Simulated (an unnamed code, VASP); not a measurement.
**Zn27Ge16O59 (glassy 63ZnO-37GeO2 (mol %)) in two plane-wave programs**

One calculation is typed for both programs; each brings its own data sets. How far apart do they land? Of the first pair: The structure shown is the start of the unnamed-code relaxation below; VASP solves that cell, so the two are compared at the walk's first step.

Program: the unnamed code. Level of theory: plane waves, with VASP 6.6.1 beside it; LDA. Results are calculated unless marked as measured.

### Step 1. The structure

The cell holds 102 atoms: 27 Zn, 16 Ge and 59 O. Cell: a = 11.178 Å, b = 11.178 Å, c = 11.178 Å, α = 90.0°, β = 90.0°, γ = 90.0°. As first built, before any earlier steps moved the atoms or strained the cell (in the runner's words): 102 atoms (27 Zn, 16 Ge, 59 O) placed at random at 4.43 g/cm^3, melted at 4000 K for 10 ps at fixed volume with the Morse and Coulomb pair potential with partial charges (Pedone, Malavasi, Menziani, Cormack and Segre, J. Phys. Chem. B 110, 11780 (2006)). Quenched from 4000 K to 300 K at 50 K/ps and fixed volume, held 10 ps at zero pressure, then minimised at fixed cell.

### Step 2. The unnamed code: relaxation, LDA

The unnamed code runs on its default PAW (the set named soft_2) files.

The two programs are compared at the cell with which this relaxation starts, whose forces are those of its first step.

Input file input.yaml:

```yaml
crystal:
  lattice:
    - [11.17787, 0.0, 0.0]
    - [0.0, 11.17787, 0.0]
    - [0.0, 0.0, 11.17787]
  atoms:
    - { symbol: Zn, position: [0.41333, 0.29616, 0.2425] }
    - { symbol: Zn, position: [0.5357, 0.80023, 0.32437] }
    - { symbol: Zn, position: [0.77553, 0.52104, 0.07204] }
    - { symbol: Zn, position: [0.75978, 0.06455, 0.47162] }
    - { symbol: Zn, position: [0.39697, 0.1847, 0.50067] }
    - { symbol: Zn, position: [0.48569, 0.31203, 0.97836] }
    - { symbol: Zn, position: [0.79711, 0.82037, 0.63665] }
    - { symbol: Zn, position: [0.25826, 0.4936, 0.24371] }
    - { symbol: Zn, position: [0.23009, 0.87837, 0.23639] }
    - { symbol: Zn, position: [0.98238, 0.44276, 0.36348] }
    - { symbol: Zn, position: [0.06592, 0.03013, 0.09418] }
    - { symbol: Zn, position: [0.27, 0.37587, 0.45242] }
    - { symbol: Zn, position: [0.90288, 0.59671, 0.57261] }
    - { symbol: Zn, position: [0.65432, 0.29807, 0.39832] }
    - { symbol: Zn, position: [0.81511, 0.65103, 0.80313] }
    - { symbol: Zn, position: [0.01229, 0.23148, 0.95796] }
    - { symbol: Zn, position: [0.30621, 0.3277, 0.72845] }
    - { symbol: Zn, position: [0.57254, 0.71088, 0.56353] }
    - { symbol: Zn, position: [0.08914, 0.83669, 0.6255] }
    - { symbol: Zn, position: [0.58127, 0.12711, 0.22612] }
    - { symbol: Zn, position: [0.04195, 0.66616, 0.32333] }
    - { symbol: Zn, position: [0.71217, 0.57422, 0.3726] }
    - { symbol: Zn, position: [0.00866, 0.49122, 0.08182] }
    - { symbol: Zn, position: [0.13783, 0.19054, 0.32033] }
    - { symbol: Zn, position: [0.31568, 0.62416, 0.72612] }
    - { symbol: Zn, position: [0.0388, 0.93488, 0.37584] }
    - { symbol: Zn, position: [0.8417, 0.79936, 0.39392] }
    - { symbol: Ge, position: [0.71441, 0.38792, 0.82668] }
    - { symbol: Ge, position: [0.62056, 0.89814, 0.09727] }
    - { symbol: Ge, position: [0.08055, 0.51471, 0.82482] }
[... 66 atom lines left out ...]
    - { symbol: O, position: [0.86028, 0.07028, 0.87254] }
    - { symbol: O, position: [0.44164, 0.46784, 0.25922] }
    - { symbol: O, position: [0.46574, 0.07246, 0.60572] }
    - { symbol: O, position: [0.94172, 0.77651, 0.5475] }
    - { symbol: O, position: [0.22667, 0.72419, 0.6111] }
    - { symbol: O, position: [0.73093, 0.65728, 0.64716] }
kpoints:
  mp_grid: { grid: [1, 1, 1] }
hamiltonian:
  xc: lda
scf:
  occupations: { method: gaussian, width: 0.05 }
output:
  forces: true
relax:
  f_tol: 0.05
  max_steps: 150
  cell: {}
```

Launch:

```console
> dft run input.yaml --threads 4 --pin off --max-ram 8192MiB --backend cpu --events-out ev --progress --plain --runs-dir out
```

Numbers of over 12 decimals in the logs are rounded to 6 here.

What it wrote:

```text
Engine: dft, x86_64-unknown-linux-gnu
Pseudopotentials: kind: paw
Pseudopotential: Zn, paw, valence charge 12, recommended cutoff 420 eV (normal), Zn.paw
Pseudopotential: Ge, paw, valence charge 14, recommended cutoff 420 eV (normal), Ge.paw
Pseudopotential: O, paw, valence charge 6, recommended cutoff 420 eV (normal), O.paw
Functional definition: SPW92
  exchange = slater_x
  correlation = pw_c
Crystal: 102 atoms, lattice volume = 1396.616 Å³
Basis set: ecut = 420 eV, 27201 PW (Γ)
Bands: 553, of which v1, the nominal top of the filled ones, is band 451 counted from 1 (450 counted from 0)
Symmetry: 1 space group operations
Space group: P1 (ITA 1), of the structure as read, at distance tolerance 1.1e-4 Å
k-points: 1
Non-local potential: Zn, projectors of the file, l = 0: 2, l = 1: 2, l = 2: 3, l = 3: 1
Non-local potential: Ge, projectors of the file, l = 0: 2, l = 1: 2, l = 2: 3, l = 3: 1
Non-local potential: O, projectors of the file, l = 0: 2, l = 1: 2, l = 2: 1
PAW form: soft (Blöchl's): semilocal exchange-correlation on the pseudo side does not see the compensation charge
PAW frozen core: Zn, regenerated for the run's functional, and the local potential with it (the file was generated under x = pbe(κ = 0.804, μ = 0.219515), c = pbe(β = 0.066725))
PAW frozen core: Ge, regenerated for the run's functional, and the local potential with it (the file was generated under x = pbe(κ = 0.804, μ = 0.219515), c = pbe(β = 0.066725))
PAW frozen core: O, regenerated for the run's functional, and the local potential with it (the file was generated under x = pbe(κ = 0.804, μ = 0.219515), c = pbe(β = 0.066725))
PAW one-centre angular grid: Zn, 590 points (default); XC on 64 Gauss nodes
PAW one-centre angular grid: Ge, 590 points (default); XC on 64 Gauss nodes
PAW one-centre angular grid: O, 110 points (default); XC on 64 Gauss nodes
Initial density: superposition of atomic densities (neutral atoms: chi_scale 0, normalization atom), corrected by the library's trained network
Initial wavefunctions: pseudopotential atomic-orbital guess
Functional: x = slater, c = lda
SCF iter   1: F=—  HF=-187852.393019 eV  |F-HF|=—  |Δ(HF+E_count)|=         —  Δρ=1.63e-2  dr2=3.31e0  ethr=1.77e-3  ⟨swp⟩=6.0  Hψ=2083  notcnv=0  defer=57
preconditioner: auto → Resta (q_TF=auto, 2.537 Å⁻¹)  ε∞=4.4  [insulator: Δε(μ)=0.548 eV  Ē_g=16.176 eV  σ=0.050 eV  W_gap=1.00  n_scr=388 (ndim 8)  ℏωp=29.8 eV  f_vac=0.171  D(μ)=0.00/eV (n_scr^D=0)  ε∞_Penn≈4.4]
SCF iter   2: F=—  HF=-187851.498412 eV  |F-HF|=—  |Δ(HF+E_count)|=   8.95e-1  Δρ=3.83e-3  dr2=1.11e-1  ethr=3.67e-4  ⟨swp⟩=2.0  Hψ=959  notcnv=0  defer=96
SCF iter   3: F=—  HF=-187851.469706 eV  |F-HF|=—  |Δ(HF+E_count)|=   2.87e-2  Δρ=1.86e-3  dr2=4.17e-2  ethr=1.24e-5  ⟨swp⟩=2.0  Hψ=793  notcnv=0  defer=96
SCF iter   4: F=—  HF=-187851.458806 eV  |F-HF|=—  |Δ(HF+E_count)|=   1.09e-2  Δρ=8.54e-4  dr2=1.01e-2  ethr=4.62e-6  ⟨swp⟩=2.0  Hψ=792  notcnv=0  defer=96
SCF iter   5: F=—  HF=-187851.456394 eV  |F-HF|=—  |Δ(HF+E_count)|=   2.41e-3  Δρ=2.16e-4  dr2=8.61e-4  ethr=1.12e-6  ⟨swp⟩=2.0  Hψ=813  notcnv=0  defer=96
SCF iter   6: F=—  HF=-187851.456392 eV  |F-HF|=—  |Δ(HF+E_count)|=   1.28e-6  Δρ=1.38e-4  dr2=2.87e-4  ethr=9.54e-8  ⟨swp⟩=2.0  Hψ=905  notcnv=0  defer=96
SCF iter   7: F=—  HF=-187851.456367 eV  |F-HF|=—  |Δ(HF+E_count)|=   2.49e-5  Δρ=4.27e-5  dr2=2.51e-5  ethr=3.18e-8  ⟨swp⟩=2.0  Hψ=871  notcnv=0  defer=96
SCF iter   8: F=—  HF=-187851.454276 eV  |F-HF|=—  |Δ(HF+E_count)|=   2.09e-3  Δρ=2.08e-5  dr2=6.64e-6  ethr=2.78e-9  ⟨swp⟩=2.0  Hψ=1003  notcnv=0  defer=96
SCF iter   9: F=—  HF=-187851.454277 eV  |F-HF|=—  |Δ(HF+E_count)|=   1.18e-6  Δρ=8.31e-6  dr2=1.27e-6  ethr=7.36e-10  ⟨swp⟩=2.0  Hψ=787  notcnv=0  defer=96
SCF iter  10: F=—  HF=-187851.454277 eV  |F-HF|=—  |Δ(HF+E_count)|=   3.93e-7  Δρ=7.83e-6  dr2=7.87e-7  ethr=1.41e-10  ⟨swp⟩=2.0  Hψ=908  notcnv=0  defer=96
SCF iter  11: F=-187851.454277 eV  HF=-187851.454277 eV  |F-HF|=1.05e-8  |Δ(HF+E_count)|=   1.29e-7  Δρ=1.44e-6  dr2=4.41e-8  ethr=1.11e-11  ⟨swp⟩=2.0  Hψ=1816  notcnv=0
SCF 1 converged in 11 iterations: F = -187851.454277 eV  dr2 = 4.41e-8
  greatest PAW one-centre occupation: 0.999 electrons in one spin orbital (limit 2), on the Ge atom at site 34 (counted from 0), in its partial waves of l = 2
relax step   1: F+E_penalty+E_count = -187851.45427703 eV  Δ(F+E_penalty+E_count) = +0.000e0 eV  max|allowed force component| = 2.118e0 eV/Å  Δτ_max = 0.0000 Å  P = -3.236 GPa  Ω = 1396.616 Å³  (11 SCF iters, dr2 threshold 1.00e-7 eV, accepted)
Crystal: 102 atoms, lattice volume = 1349.315 Å³
Basis set: ecut = 420 eV, 26381 PW (Γ)
Initial density: handed on by an earlier stage of this run
Initial wavefunctions: those handed on with the density
iter 1 solved again at ethr=1.05e-4 eV; its pass at ethr=3.10e-3 eV (dr2=9.45e-1 eV) is discarded
[...]
--- Relaxed structure (19 steps of the walk, 17 accepted, 3 SCFs on fresh bases) ---
  F+E_penalty+E_count = -187859.64567323 eV   max|allowed force component| = 9.580e-3 eV/Å   (the final SCF, on the basis selected at the relaxed cell)
  cell:  # Å, volume = 1261.3651 Å³
    - [10.423223, -0.177585, 0.084105]
    - [-0.177585, 10.907527, 0.119662]
    - [0.084105, 0.119662, 11.099723]
  atoms:
    - { symbol: Zn, position: [0.407832, 0.316969, 0.260901] }
    - { symbol: Zn, position: [0.534048, 0.786881, 0.321535] }
    - { symbol: Zn, position: [0.732552, 0.489871, 0.055966] }
    - { symbol: Zn, position: [0.826490, 0.082156, 0.469460] }
    - { symbol: Zn, position: [0.387055, 0.180614, 0.497986] }
    - { symbol: Zn, position: [0.483547, 0.313873, 0.998472] }
    - { symbol: Zn, position: [0.805944, 0.838231, 0.636659] }
    - { symbol: Zn, position: [0.250364, 0.507942, 0.247248] }
    - { symbol: Zn, position: [0.296498, 0.900254, 0.218244] }
    - { symbol: Zn, position: [0.988307, 0.426774, 0.356164] }
    - { symbol: Zn, position: [0.064936, 0.021875, 0.112239] }
    - { symbol: Zn, position: [0.215607, 0.389715, 0.484132] }
    - { symbol: Zn, position: [0.903065, 0.611879, 0.575418] }
    - { symbol: Zn, position: [0.655237, 0.291086, 0.400432] }
    - { symbol: Zn, position: [0.818601, 0.655551, 0.823500] }
    - { symbol: Zn, position: [-0.00259107, 0.227634, 0.947981] }
    - { symbol: Zn, position: [0.315301, 0.325315, 0.736092] }
    - { symbol: Zn, position: [0.586259, 0.716849, 0.573405] }
    - { symbol: Zn, position: [0.087072, 0.823542, 0.647267] }
    - { symbol: Zn, position: [0.556513, 0.121188, 0.210884] }
    - { symbol: Zn, position: [0.050247, 0.665255, 0.324568] }
    - { symbol: Zn, position: [0.722083, 0.578553, 0.358852] }
    - { symbol: Zn, position: [-0.00641915, 0.509172, 0.072433] }
    - { symbol: Zn, position: [0.146345, 0.184713, 0.318008] }
    - { symbol: Zn, position: [0.326447, 0.619935, 0.723026] }
    - { symbol: Zn, position: [0.080839, 0.934858, 0.391856] }
    - { symbol: Zn, position: [0.835893, 0.830102, 0.377927] }
    - { symbol: Ge, position: [0.723459, 0.367850, 0.803463] }
    - { symbol: Ge, position: [0.580983, 0.877543, 0.096208] }
    - { symbol: Ge, position: [0.081584, 0.513862, 0.829860] }
    - { symbol: Ge, position: [0.273441, 0.113955, 0.876918] }
    - { symbol: Ge, position: [0.702738, 0.099829, 0.918169] }
    - { symbol: Ge, position: [0.503992, 0.567438, 0.148416] }
    - { symbol: Ge, position: [0.528494, 0.443799, 0.589955] }
    - { symbol: Ge, position: [0.942340, 0.940634, 0.865274] }
    - { symbol: Ge, position: [0.916674, 0.283859, 0.595005] }
    - { symbol: Ge, position: [0.445952, 0.857361, 0.847088] }
    - { symbol: Ge, position: [0.873714, 0.778044, 0.103595] }
    - { symbol: Ge, position: [0.866633, 0.243076, 0.200917] }
    - { symbol: Ge, position: [0.572548, 1.004012, 0.657163] }
    - { symbol: Ge, position: [0.134590, 0.093621, 0.612460] }
    - { symbol: Ge, position: [0.275421, 0.709580, 0.470514] }
    - { symbol: Ge, position: [0.257022, 0.691038, 0.00742674] }
    - { symbol: O, position: [0.232934, 0.338563, 0.314673] }
    - { symbol: O, position: [0.168630, 0.026370, 0.250659] }
    - { symbol: O, position: [0.966242, 0.897130, 0.019454] }
    - { symbol: O, position: [0.218407, 0.564101, 0.426731] }
    - { symbol: O, position: [0.867867, 0.645715, 0.020132] }
    - { symbol: O, position: [0.565693, 0.827960, 0.947942] }
    - { symbol: O, position: [0.349635, 0.976368, 0.887088] }
    - { symbol: O, position: [0.137492, 0.112567, 0.968002] }
    - { symbol: O, position: [0.116422, 0.621715, 0.947462] }
    - { symbol: O, position: [0.487701, 0.945344, 0.218303] }
    - { symbol: O, position: [0.948359, 0.779131, 0.241050] }
    - { symbol: O, position: [0.344242, 0.723271, 0.864715] }
    - { symbol: O, position: [0.980452, 0.597110, 0.738478] }
    - { symbol: O, position: [0.638306, 0.040456, 0.052799] }
    - { symbol: O, position: [0.731597, 0.842380, 0.152268] }
    - { symbol: O, position: [0.229993, 0.823824, 0.080263] }
    - { symbol: O, position: [0.165660, 0.957581, 0.544938] }
    - { symbol: O, position: [0.593655, 0.355178, 0.707604] }
    - { symbol: O, position: [0.209078, 0.166602, 0.735346] }
    - { symbol: O, position: [0.193514, 0.793785, 0.356345] }
    - { symbol: O, position: [0.434862, 0.757818, 0.462014] }
    - { symbol: O, position: [0.778705, 0.239617, 0.517787] }
    - { symbol: O, position: [0.974165, 0.256863, 0.321264] }
    - { symbol: O, position: [0.970995, 0.131351, 0.612153] }
[...]
- { symbol: O, position: [0.202581, 0.192647, 0.496563] }
    - { symbol: O, position: [0.630198, 0.451860, 0.465174] }
    - { symbol: O, position: [0.868287, 0.087893, 0.875039] }
    - { symbol: O, position: [0.434391, 0.493056, 0.276219] }
    - { symbol: O, position: [0.443502, 0.085131, 0.623541] }
    - { symbol: O, position: [0.949326, 0.789849, 0.536296] }
    - { symbol: O, position: [0.226598, 0.720029, 0.621443] }
    - { symbol: O, position: [0.742710, 0.667090, 0.655949] }
```

Run time: 2.7 min. Hardware: 4 threads of AMD EPYC 9R45 (Zen 5), shared host; peak memory 2.4 GiB.

The column dr2 measures how far the density is from self-consistency, as an energy; F and HF (Harris–Foulkes) agree once it is small.

### Step 3. VASP: single point, LDA, start cell, pair 1

The same cell, functional (in two slightly different forms), mesh and smearing now go to VASP, with its own data sets.

Lines of VASP's logs that name or quote its potential files are left out.

Input file INCAR:

```
SYSTEM = Zn27Ge16O59
PREC = Accurate
ENCUT = 520
EDIFF = 1E-06
NELM = 120
ISMEAR = 0
SIGMA = 0.05
LREAL = Auto
ALGO = Normal
GGA = CA
NBANDS = 528
LORBIT = 11
LWAVE = .FALSE.
LCHARG = .FALSE.
ISIF = 2
LASPH = .TRUE.
GGA_COMPAT = .FALSE.
EFERMI = MIDGAP
NCORE = 2
```

Input file POSCAR:

```
Zn27Ge16O59
1.0
   11.1778700000      0.0000000000      0.0000000000
    0.0000000000     11.1778700000      0.0000000000
    0.0000000000      0.0000000000     11.1778700000
Zn Ge O
27 16 59
Direct
    0.4133256157      0.2961566023      0.2424970052
    0.5357013456      0.8002329603      0.3243730693
    0.7755323689      0.5210384447      0.0720441372
    0.7597780257      0.0645471812      0.4716193693
    0.3969718739      0.1847042415      0.5006678374
    0.4856918179      0.3120272467      0.9783617093
    0.7971107197      0.8203709651      0.6366508109
    0.2582602947      0.4936003013      0.2437136950
    0.2300885589      0.8783694926      0.2363867177
    0.9823785748      0.4427587725      0.3634771204
    0.0659159572      0.0301309641      0.0941771554
    0.2699977724      0.3758676743      0.4524207206
    0.9028822128      0.5967058125      0.5726135659
    0.6543196512      0.2980710994      0.3983227574
    0.8151105712      0.6510274319      0.8031315447
    0.0122921451      0.2314841736      0.9579642633
    0.3062121853      0.3277010736      0.7284482643
    0.5725419959      0.7108778327      0.5635331239
    0.0891404176      0.8366889220      0.6255037856
    0.5812735342      0.1271082952      0.2261164247
    0.0419489581      0.6661555377      0.3233263582
    0.7121660925      0.5742238906      0.3726022936
    0.0086599683      0.4912205993      0.0818223866
    0.1378259006      0.1905371954      0.3203293651
    0.3156773160      0.6241618484      0.7261222397
    0.0387998787      0.9348829428      0.3758408355
    0.8416988210      0.7993562280      0.3939212032
    0.7144116008      0.3879182707      0.8266780702
    0.6205565103      0.8981407012      0.0972725573
    0.0805520193      0.5147134472      0.8248172505
[... 66 atom lines left out ...]
    0.8602801786      0.0702817263      0.8725365387
    0.4416404914      0.4678440526      0.2592175432
    0.4657416842      0.0724556646      0.6057236307
    0.9417178765      0.7765075099      0.5475014471
    0.2266710921      0.7241898501      0.6111003259
    0.7309263751      0.6572808594      0.6471626526
```

Input file KPOINTS:

```
Automatic mesh
0
Gamma
1 1 1
0 0 0
```

PAW data sets: Zn, Ge_d and O (LDA family, release 64).

Launch:

```console
> mpirun -np 8 vasp_gam
```

What it wrote:

```text
[banner, memory and clock lines left out]
running    8 mpi-ranks, on    1 nodes
[...]
LDA part: xc-table for (Slater(with rela. corr.)+CA(PZ))
 , standard interpolation
 POSCAR, INCAR and KPOINTS ok, starting setup
[...]
entering main loop
       N       E                     dE             d eps       ncg     rms          rms(c)
DAV:   1     0.241150246464E+05    0.24115E+05   -0.33951E+05  1184   0.388E+03
DAV:   2     0.567964613384E+04   -0.18435E+05   -0.17339E+05  1056   0.106E+03
DAV:   3     0.190426596645E+03   -0.54892E+04   -0.51608E+04  1120   0.385E+02
DAV:   4    -0.659648649383E+03   -0.85008E+03   -0.83354E+03  1152   0.169E+02
[...]
DAV:  21    -0.610383260881E+03    0.13985E-05   -0.17031E-05  1328   0.205E-02    0.955E-03
DAV:  22    -0.610383259696E+03    0.11848E-05   -0.95413E-06  1232   0.156E-02    0.399E-03
DAV:  23    -0.610383259801E+03   -0.10435E-06   -0.22959E-06   800   0.102E-02
   1 F= -.61038326E+03 E0= -.61038326E+03  d E =-.555844E-14
```

Hardware: 8 MPI ranks of AMD EPYC 7R43 (Zen 3), shared host.

Parts of OUTCAR (step 3):

```text
  Total      -21.8472641    -23.4159282    -12.1986908     -2.1332296     -4.6531591      0.7864525
  in kB      -25.0628514    -26.8623991    -13.9941538     -2.4472087     -5.3380339      0.9022064
  external PRESSURE =     -21.9731348 kB  Pullay stress =       0.0000000 kB

 POSITION                                       TOTAL-FORCE (eV/Angst)
 -----------------------------------------------------------------------------------
      4.62010      3.31040      2.71060         0.360009      0.408675     -0.814012
      5.98800      8.94490      3.62580        -0.209224     -0.825493     -0.666173
      8.66880      5.82410      0.80530        -1.119905     -0.096055      0.570148
      8.49270      0.72150      5.27170         1.188456      0.016274      0.393502
      4.43730      2.06460      5.59640         1.057146     -0.886295      0.250291
      5.42900      3.48780     10.93600        -0.034222      0.489380      1.316106
[...]
1.52670      0.27630      2.84860         0.102627     -0.220297     -0.198619
     10.77950      9.98020      0.13700         1.465087      1.017530      1.330024
      2.86580      6.13580      4.86240        -0.410001     -1.618288     -0.535918
     10.19560      7.15920      0.70860        -0.210632     -1.465188     -0.712299
      5.93770      9.61600     10.93620         0.056753     -0.525267      0.063735
      3.88650     10.99620      9.70180        -0.377433      0.105098      0.075113
      1.68080      1.34500     10.76160        -1.534724     -0.012578      1.111457
[...]
-----------------------------------------------------------------------------------
    total drift:                                0.054308      0.026228     -0.005068

  FREE ENERGIE OF THE ION-ELECTRON SYSTEM (eV)
  ---------------------------------------------------
  free  energy   TOTEN  =      -610.3832598008 eV

  energy  without entropy=     -610.3832598008  energy(sigma->0) =     -610.38325980

[... 3 further parts left out ...]
[key lines of the parts left out:]
E-fermi :   1.5565
```

The run ends at a pressure of -2.20 GPa, with forces up to 2.6 eV/Å.

(Continued in part 2 of 2.)

[Lines on the potential files, build, host, timing and source positions are cut from VASP's logs without a mark.]

[Logs are printed without paths, hosts, clocks, repeated set-up lines and the standing remarks that a program may print on its own settings, such as how far it seeks lower states.]

[Hosts, paths, dates, database ids (printed as entryN), source tags and the programs' standing remarks are cut or masked in the printed files.]

[VASP runs that did not converge can be left out without a line of their own.]
